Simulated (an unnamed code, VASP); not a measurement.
# MoP in two plane-wave programs, part 2 of 2

Aim: how closely do two programs agree when they are given the same cell, functional and k mesh? The structure shown comes from an earlier run, which isn't shown and may have moved the atoms alone.

VASP 6.6.1 and the unnamed code.

So far: The starting structure; the unnamed code: elastic constants, PBE with D3(BJ).

## Step 3: VASP: elastic constants, PBE with D3(BJ)

Level of this step: PBE with D3(BJ); plane waves and PAW (Mo_sv, P) (VASP).

The same cell, functional, mesh and smearing now go to VASP, with its own data sets.

Lines of VASP's logs that name or quote its potential files are left out.

The input, INCAR:

```
SYSTEM = MoP
PREC = Accurate
ENCUT = 500
EDIFF = 1E-08
NELM = 120
ISMEAR = -1
SIGMA = 0.15
LREAL = .FALSE.
ALGO = Normal
GGA = PE
IVDW = 12
NBANDS = 15
LASPH = .TRUE.
LORBIT = 11
LWAVE = .FALSE.
LCHARG = .FALSE.
ISIF = 3
IBRION = 6
NFREE = 2
POTIM = 0.015
NSW = 1
GGA_COMPAT = .FALSE.
KPAR = 2
```

The input, POSCAR:

```
MoP
1.0
    3.2016804330      0.0000000000      0.0000000000
   -1.6008402165      2.7727365898      0.0000000000
    0.0000000000      0.0000000000      3.1729807692
Mo P
1 1
Direct
    0.0000000000      0.0000000000      0.0000000000
    0.3333333333      0.6666666667      0.5000000000
```

The input, KPOINTS:

```
Automatic mesh
0
Gamma
18 18 16
0 0 0
```

The projector-augmented-wave data sets are Mo_sv and P (PBE family, release 64).

Command:

```sh
$ mpirun -np 2 vasp_std
```

Numbers of over 12 decimals in the logs are rounded to 6 here.

What it wrote:

```text
[banner, memory and clock lines left out]
running    2 mpi-ranks, on    1 nodes
 distrk:  each k-point on    1 cores,    2 groups
 distr:  one band on    1 cores,    1 groups

 POSCAR found type information on POSCAR MoP
 POSCAR found :  2 types and       2 ions
 LDA part: xc-table for (Slater+PW92), standard interpolation
 POSCAR, INCAR and KPOINTS ok, starting setup
 FFT: planning ... GRIDC
 FFT: planning ... GRID_SOFT
 FFT: planning ... GRID
 WAVECAR not read
 entering main loop
       N       E                     dE             d eps       ncg     rms          rms(c)
DAV:   1     0.116991473717E+03    0.11699E+03   -0.97885E+03 10014   0.117E+03
DAV:   2    -0.162876658785E+02   -0.13328E+03   -0.13027E+03 12405   0.325E+02
DAV:   3    -0.186594313577E+02   -0.23718E+01   -0.23555E+01 12076   0.418E+01
DAV:   4    -0.186704205433E+02   -0.10989E-01   -0.10987E-01 12293   0.325E+00
DAV:   5    -0.186705122740E+02   -0.91731E-04   -0.91730E-04 12223   0.282E-01    0.227E+01
DAV:   6    -0.177221082896E+02    0.94840E+00   -0.40255E+00 11047   0.171E+01    0.553E+00
DAV:   7    -0.176874436307E+02    0.34665E-01   -0.18860E-01 10249   0.377E+00    0.414E+00
DAV:   8    -0.176772741161E+02    0.10170E-01   -0.27666E-02 12867   0.138E+00    0.304E-01
DAV:   9    -0.176772292869E+02    0.44829E-04   -0.59651E-04 10865   0.226E-01    0.182E-01
DAV:  10    -0.176772616832E+02   -0.32396E-04   -0.20998E-04 12377   0.140E-01    0.267E-02
DAV:  11    -0.176772614368E+02    0.24643E-06   -0.15724E-05 11047   0.382E-02    0.175E-02
DAV:  12    -0.176772611598E+02    0.27706E-06   -0.91405E-07 12328   0.766E-03    0.144E-03
DAV:  13    -0.176772610004E+02    0.15937E-06   -0.37317E-08 11019   0.179E-03    0.841E-04
DAV:  14    -0.176772609913E+02    0.91054E-08   -0.29811E-09  6353   0.464E-04
   1 F= -.18959975E+02 E0= -.18931386E+02  d E =-.571774E-01
[... from here on, the cycles between the ionic steps are left out ...]
   2 F= -.18952958E+02 E0= -.18923374E+02  d E =-.591691E-01
   3 F= -.18951705E+02 E0= -.18923991E+02  d E =-.554277E-01
  13 F= -.18956265E+02 E0= -.18927693E+02  d E =-.571439E-01
  14 F= -.18958308E+02 E0= -.18929723E+02  d E =-.571692E-01
  15 F= -.18958308E+02 E0= -.18929723E+02  d E =-.571692E-01
  16 F= -.18958317E+02 E0= -.18929705E+02  d E =-.572247E-01
  17 F= -.18958317E+02 E0= -.18929705E+02  d E =-.572247E-01
  18 F= -.18958306E+02 E0= -.18929721E+02  d E =-.571692E-01
  19 F= -.18958306E+02 E0= -.18929721E+02  d E =-.571692E-01
  20 F= -.18958317E+02 E0= -.18929705E+02  d E =-.572247E-01
 Finite differences progress:
  Degree of freedom:  10/ 10
  Displacement:        1/  2
  Total:              19/ 20
 bond charge predicted
       N       E                     dE             d eps       ncg     rms          rms(c)
DAV:   1    -0.176758585268E+02   -0.25758E-03   -0.29339E-01 16402   0.240E+00    0.227E-01
DAV:   2    -0.176757508169E+02    0.10771E-03   -0.82385E-03 18579   0.620E-01    0.759E-02
DAV:   3    -0.176755979492E+02    0.15287E-03   -0.53130E-04 18132   0.165E-01    0.269E-02
DAV:   4    -0.176756013846E+02   -0.34354E-05   -0.49524E-05 19167   0.549E-02    0.181E-02
DAV:   5    -0.176756010705E+02    0.31415E-06   -0.15564E-06 18607   0.159E-02    0.309E-03
DAV:   6    -0.176756009561E+02    0.11439E-06   -0.44327E-07 19083   0.503E-03    0.162E-03
DAV:   7    -0.176756009574E+02   -0.12883E-08   -0.58262E-08 17452   0.228E-03
  21 F= -.18958317E+02 E0= -.18929705E+02  d E =-.572248E-01
 Finite differences progress:
  Degree of freedom:  10/ 10
  Displacement:        2/  2
  Total:              20/ 20
```

Parts of OUTCAR (step 3):

```text
ion  position               nearest neighbor table
   1  0.000  0.000  0.000-   2 2.44   2 2.44   2 2.44   2 2.44   2 2.44   2 2.44
   2  0.333  0.667  0.500-   1 2.44   1 2.44   1 2.44   1 2.44   1 2.44   1 2.44

  LATTYP: Found a hexagonal cell.
 ALAT       =     3.2016804330
 C/A-ratio  =     0.9910360623

 Subroutine GETGRP returns: Found 12 space group operations
 (whereof 12 operations were pure point group operations)

The static configuration has the point symmetry D_3h.

 Found    333 irreducible k-points:

   k-points           NKPTS =    333   k-points in BZ     NKDIM =    333   number of bands    NBANDS=     15

   dimension x,y,z NGX =    24 NGY =   24 NGZ =   24
   dimension x,y,z NGXF=    48 NGYF=   48 NGZF=   48

   ENCUT  =  500.0 eV  36.75 Ry    6.06 a.u.   5.84  5.84  5.79*2*pi/ulx,y,z

   NELECT =      19.0000    total number of electrons

 k-points in reciprocal lattice and weights: Automatic mesh
   0.00000000  0.00000000  0.00000000       0.000
   0.05555556  0.00000000  0.00000000       0.001
   0.11111111  0.00000000  0.00000000       0.001
   0.16666667  0.00000000  0.00000000       0.001
   0.22222222  0.00000000  0.00000000       0.001
   0.27777778  0.00000000  0.00000000       0.001
   0.33333333  0.00000000  0.00000000       0.001
   0.38888889  0.00000000  0.00000000       0.001
   0.44444444  0.00000000  0.00000000       0.001
[...]
0.33333333  0.27777778  0.50000000       0.002
   0.33333333  0.33333333  0.50000000       0.000

 Edisp (eV)   -1.28272

 average (electrostatic) potential at core
       1 -69.6385       2 -77.0537

 E-fermi :  12.2329

 k-point     1 :       0.0000    0.0000    0.0000
  band No.  band energies     occupation
    ...
      5      -1.8409      2.00000
      6       7.9160      2.00000
      7       8.8518      2.00000
      8       8.8518      2.00000
      9      11.5189      1.98301
     10      12.4979      0.29181
     11      12.4979      0.29181
     12      16.4405      0.00000
     13      16.4405      0.00000
     14      17.8456      0.00000
    ...

 k-point     2 :       0.0556    0.0000    0.0000
  band No.  band energies     occupation
    ...
      5      -1.7823      2.00000
      6       7.8971      2.00000
      7       8.7867      2.00000
      8       8.9027      2.00000
      9      11.1260      1.99875
     10      12.4735      0.33477
     11      12.9356      0.01830
     12      16.1753      0.00000
     13      16.3193      0.00000
     14      18.0594      0.00000
    ...

 k-point     3 :       0.1111    0.0000    0.0000
  band No.  band energies     occupation
    ...
      5      -1.6096      2.00000
      6       7.7672      2.00000
      7       8.6893      2.00000
      8       9.0521      2.00000
      9      10.5140      1.99998
     10      12.4043      0.48366
     11      13.6753      0.00013
     12      15.5526      0.00000
     13      16.0097      0.00000
     14      18.5948      0.00000
    ...

 Edisp (eV)   -1.28272

  Total       0.03089     0.03089     0.02883     0.00000     0.00000     0.00000
  in kB       1.75691     1.75691     1.64000     0.00000     0.00000     0.00000
  external pressure =        1.72 kB  Pullay stress =        0.00 kB

  energy-cutoff  :      500.00
  volume of cell :       28.17
      direct lattice vectors                 reciprocal lattice vectors
     3.201680433  0.000000000  0.000000000     0.312335981  0.180327263  0.000000000
    -1.600840216  2.772736590  0.000000000     0.000000000  0.360654526  0.000000000
     0.000000000  0.000000000  3.172980769     0.000000000  0.000000000  0.315161065

 POSITION                                       TOTAL-FORCE (eV/Angst)
 -----------------------------------------------------------------------------------
      0.00000      0.00000      0.00000         0.000000     -0.000000     -0.220911
     -0.00000      1.84849      1.57149        -0.000000      0.000000      0.220911
 -----------------------------------------------------------------------------------
    total drift:                               -0.000000     -0.000000      0.000105

  FREE ENERGIE OF THE ION-ELECTRON SYSTEM (eV)
  ---------------------------------------------------
  free  energy   TOTEN  =       -18.9583173227 eV

  energy  without entropy=      -18.9010925663  energy(sigma->0) =      -18.92970494

  SYMMETRIZED ELASTIC MODULI (kBar)
 Direction    XX          YY          ZZ          XY          YZ          ZX
 --------------------------------------------------------------------------------
 XX        3868.6378   1043.8142   1660.9679      0.0000     -0.0000      0.0000
 YY        1043.8142   3868.6378   1660.9679      0.0000      0.0000      0.0000
 ZZ        1660.9679   1660.9679   5110.0590     -0.0000      0.0000      0.0000
 XY           0.0000      0.0000     -0.0000   1412.4118      0.0000      0.0000
 YZ          -0.0000      0.0000     -0.0000      0.0000   1882.0857      0.0000
 ZX           0.0000      0.0000      0.0000      0.0000      0.0000   1882.0854
 --------------------------------------------------------------------------------

 Eigenvectors and eigenvalues of the dynamical matrix
 ----------------------------------------------------

   1 f  =   12.442416 THz    78.178003 2PiTHz  415.034309 cm-1    51.457673 meV
             X         Y         Z           dx          dy          dz
      0.000000  0.000000  0.000000     0.000000   -0.493968    0.000000
     -0.000000  1.848491  1.586490     0.000000    0.869480    0.000000

   2 f  =   12.442416 THz    78.178003 2PiTHz  415.034309 cm-1    51.457673 meV
             X         Y         Z           dx          dy          dz
      0.000000  0.000000  0.000000    -0.493968    0.000000    0.000000
     -0.000000  1.848491  1.586490     0.869480    0.000000    0.000000

   3 f  =   12.400006 THz    77.911537 2PiTHz  413.619686 cm-1    51.282282 meV
             X         Y         Z           dx          dy          dz
      0.000000  0.000000  0.000000     0.000000    0.000000   -0.494049
     -0.000000  1.848491  1.586490     0.000000    0.000000    0.869434

   4 f/i=    0.000421 THz     0.002644 2PiTHz    0.014036 cm-1     0.001740 meV
             X         Y         Z           dx          dy          dz
      0.000000  0.000000  0.000000     0.000000    0.000000    0.869434
     -0.000000  1.848491  1.586490     0.000000    0.000000    0.494049

   5 f/i=    0.000733 THz     0.004605 2PiTHz    0.024448 cm-1     0.003031 meV
             X         Y         Z           dx          dy          dz
      0.000000  0.000000  0.000000     0.000000    0.869480    0.000000
     -0.000000  1.848491  1.586490     0.000000    0.493968    0.000000

   6 f/i=    0.000733 THz     0.004605 2PiTHz    0.024448 cm-1     0.003031 meV
             X         Y         Z           dx          dy          dz
      0.000000  0.000000  0.000000    -0.869480    0.000000    0.000000
     -0.000000  1.848491  1.586490    -0.493968    0.000000    0.000000

 ELASTIC MODULI CONTR FROM IONIC RELAXATION (kBar)
 Direction    XX          YY          ZZ          XY          YZ          ZX
 --------------------------------------------------------------------------------
 XX        -261.0133    261.0133      0.0000      0.0000      0.0000      0.0000
 YY         261.0133   -261.0133      0.0000     -0.0000      0.0000      0.0000
 ZZ           0.0000      0.0000      0.0000      0.0000      0.0000      0.0000
 XY           0.0000     -0.0000      0.0000   -261.0133      0.0000      0.0000
 YZ           0.0000      0.0000      0.0000      0.0000      0.0000      0.0000
 ZX           0.0000      0.0000      0.0000      0.0000      0.0000      0.0000
 --------------------------------------------------------------------------------

 TOTAL ELASTIC MODULI (kBar)
 Direction    XX          YY          ZZ          XY          YZ          ZX
 --------------------------------------------------------------------------------
 XX        3607.6246   1304.8275   1660.9679      0.0000     -0.0000      0.0000
 YY        1304.8275   3607.6246   1660.9679     -0.0000      0.0000      0.0000
 ZZ        1660.9679   1660.9679   5110.0590     -0.0000      0.0000      0.0000
 XY           0.0000     -0.0000     -0.0000   1151.3985      0.0000      0.0000
 YZ          -0.0000      0.0000     -0.0000      0.0000   1882.0857      0.0000
 ZX           0.0000      0.0000      0.0000      0.0000      0.0000   1882.0854
 --------------------------------------------------------------------------------

 total charge
# of ion       s       p       d       tot
------------------------------------------
    1        2.278   6.202   4.158  12.637
    2        1.015   1.526   0.000   2.541
--------------------------------------------------
tot          3.293   7.728   4.158  15.178

[... 3 further parts left out ...]
```

CONTCAR:

```
MoP
   1.00000000000000
     3.2016804329999999    0.0000000000000000    0.0000000000000000
    -1.6008402165000000    2.7727365898000000    0.0000000000000000
     0.0000000000000000    0.0000000000000000    3.1729807692000001
  Mo              P
     1     1
Direct
     0.0000000000000000    0.0000000000000000    0.0000000000000000
     0.3333333332999971    0.6666666667000031    0.4952725840176518
```

This run has no spin polarisation. Its electron count is odd, so without a moment it is a metal by construction. The last energy, forces, stress and levels in OUTCAR belong to the last displaced cell, not to the cell of POSCAR.

Levels, forces or a CONTCAR printed for this step are those of its last displaced cell, not of the structure at rest.

## Step 4: Side by side

Known differences besides the potentials themselves: the cutoff is 420 eV in the unnamed code and 500 eV in VASP; VASP takes each elastic constant from one size of strain, the unnamed code from those that its log lists. Total energies have different zeros and are not compared.

Both answers:

```
 quantity  unnamed  VASP  difference
C11 (GPa)   360.4  360.8     -0.11 %
C22 (GPa)   360.4  360.8     -0.11 %
C33 (GPa)   511.0  511.0     +0.01 %
C12 (GPa)   130.3  130.5     -0.11 %
C13 (GPa)   165.9  166.1     -0.10 %
C23 (GPa)   165.9  166.1     -0.10 %
C44 (GPa)   188.7  188.2     +0.24 %
C55 (GPa)   188.7  188.2     +0.24 %
C66 (GPa)   115.0  115.1     -0.11 %
```

## Step 5: Results

| Property | Result |
| --- | --- |
| difference in C44 (elastic constants, PBE with D3(BJ)) | 0.24 % |

**Reading.** The difference in C44 is 0.24 % (elastic constants, PBE with D3(BJ)), within the 5 % picked in this series as the mark of a large difference. How closely two codes agree says nothing of how well the functional describes the real material.

[Lines on the potential files, build, host, timing and source positions are cut from VASP's logs without a mark.]

[Logs are printed without paths, hosts, clocks, repeated set-up lines and the standing remarks that a program may print on its own settings, such as how far it seeks lower states.]

[Hosts, paths, dates, database ids (printed as entryN), source tags and the programs' standing remarks are cut or masked in the printed files.]

[VASP runs that did not converge can be left out without a line of their own.]
